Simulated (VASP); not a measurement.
## InW: single point with PBE

The system is InW.

```
CELL_PARAMETERS angstrom
1.63015 0.94117 4.87056
-1.63015 0.94117 4.87056
0.00000 -1.88233 4.87056
ATOMIC_POSITIONS crystal
In 0.50000 0.50000 0.50000
W 0.00000 0.00000 0.00000
```

The cell comes from a database or a generator and needn't be the stable form of this composition.

The cell isn't the ideal one: Pt replaced by W, lengths x 1.056, strained and moved within the space group.

```json
{
 "Program": "VASP 6.6.1",
 "Task": "single point",
 "Functional": "PBE",
 "Potentials or basis": "VASP PAW PBE potentials, release 64 (In_d, W_sv)",
 "Cutoff": "520 eV",
 "k mesh": "15 × 15 × 15",
 "Occupations": "gaussian, width 0.1 eV",
 "Spin": "no spin polarisation"
}
```

```yaml
Pressure: -19.7 GPa
Band_gap_on_the_k_mesh: none (metal or under the smearing width)
```

Stress tensor (GPa, compression positive):
```
-22.80   0.00   0.00
  0.00 -22.80   0.00
  0.00   0.00 -13.38
```

Levels at points of the mesh, in eV from the Fermi level:
```csv
k point,band 10,band 11,band 12,band 13,band 14,band 15,band 16,band 17
"(0.00, 0.00, 0.00)",-9.27,-3.39,-1.60,-0.19,-0.19,1.23,1.23,3.30
```

It took 12 min on 1 thread of Intel(R) Xeon(R) Platinum 8488C (Sapphire Rapids) (shared host), peak memory 0.49 GiB.

Caveat: so large a pressure means that the cell lies far from this level's equilibrium, or that cutoff or potentials fall short. The run has no spin-orbit coupling, so splittings on W are missing.
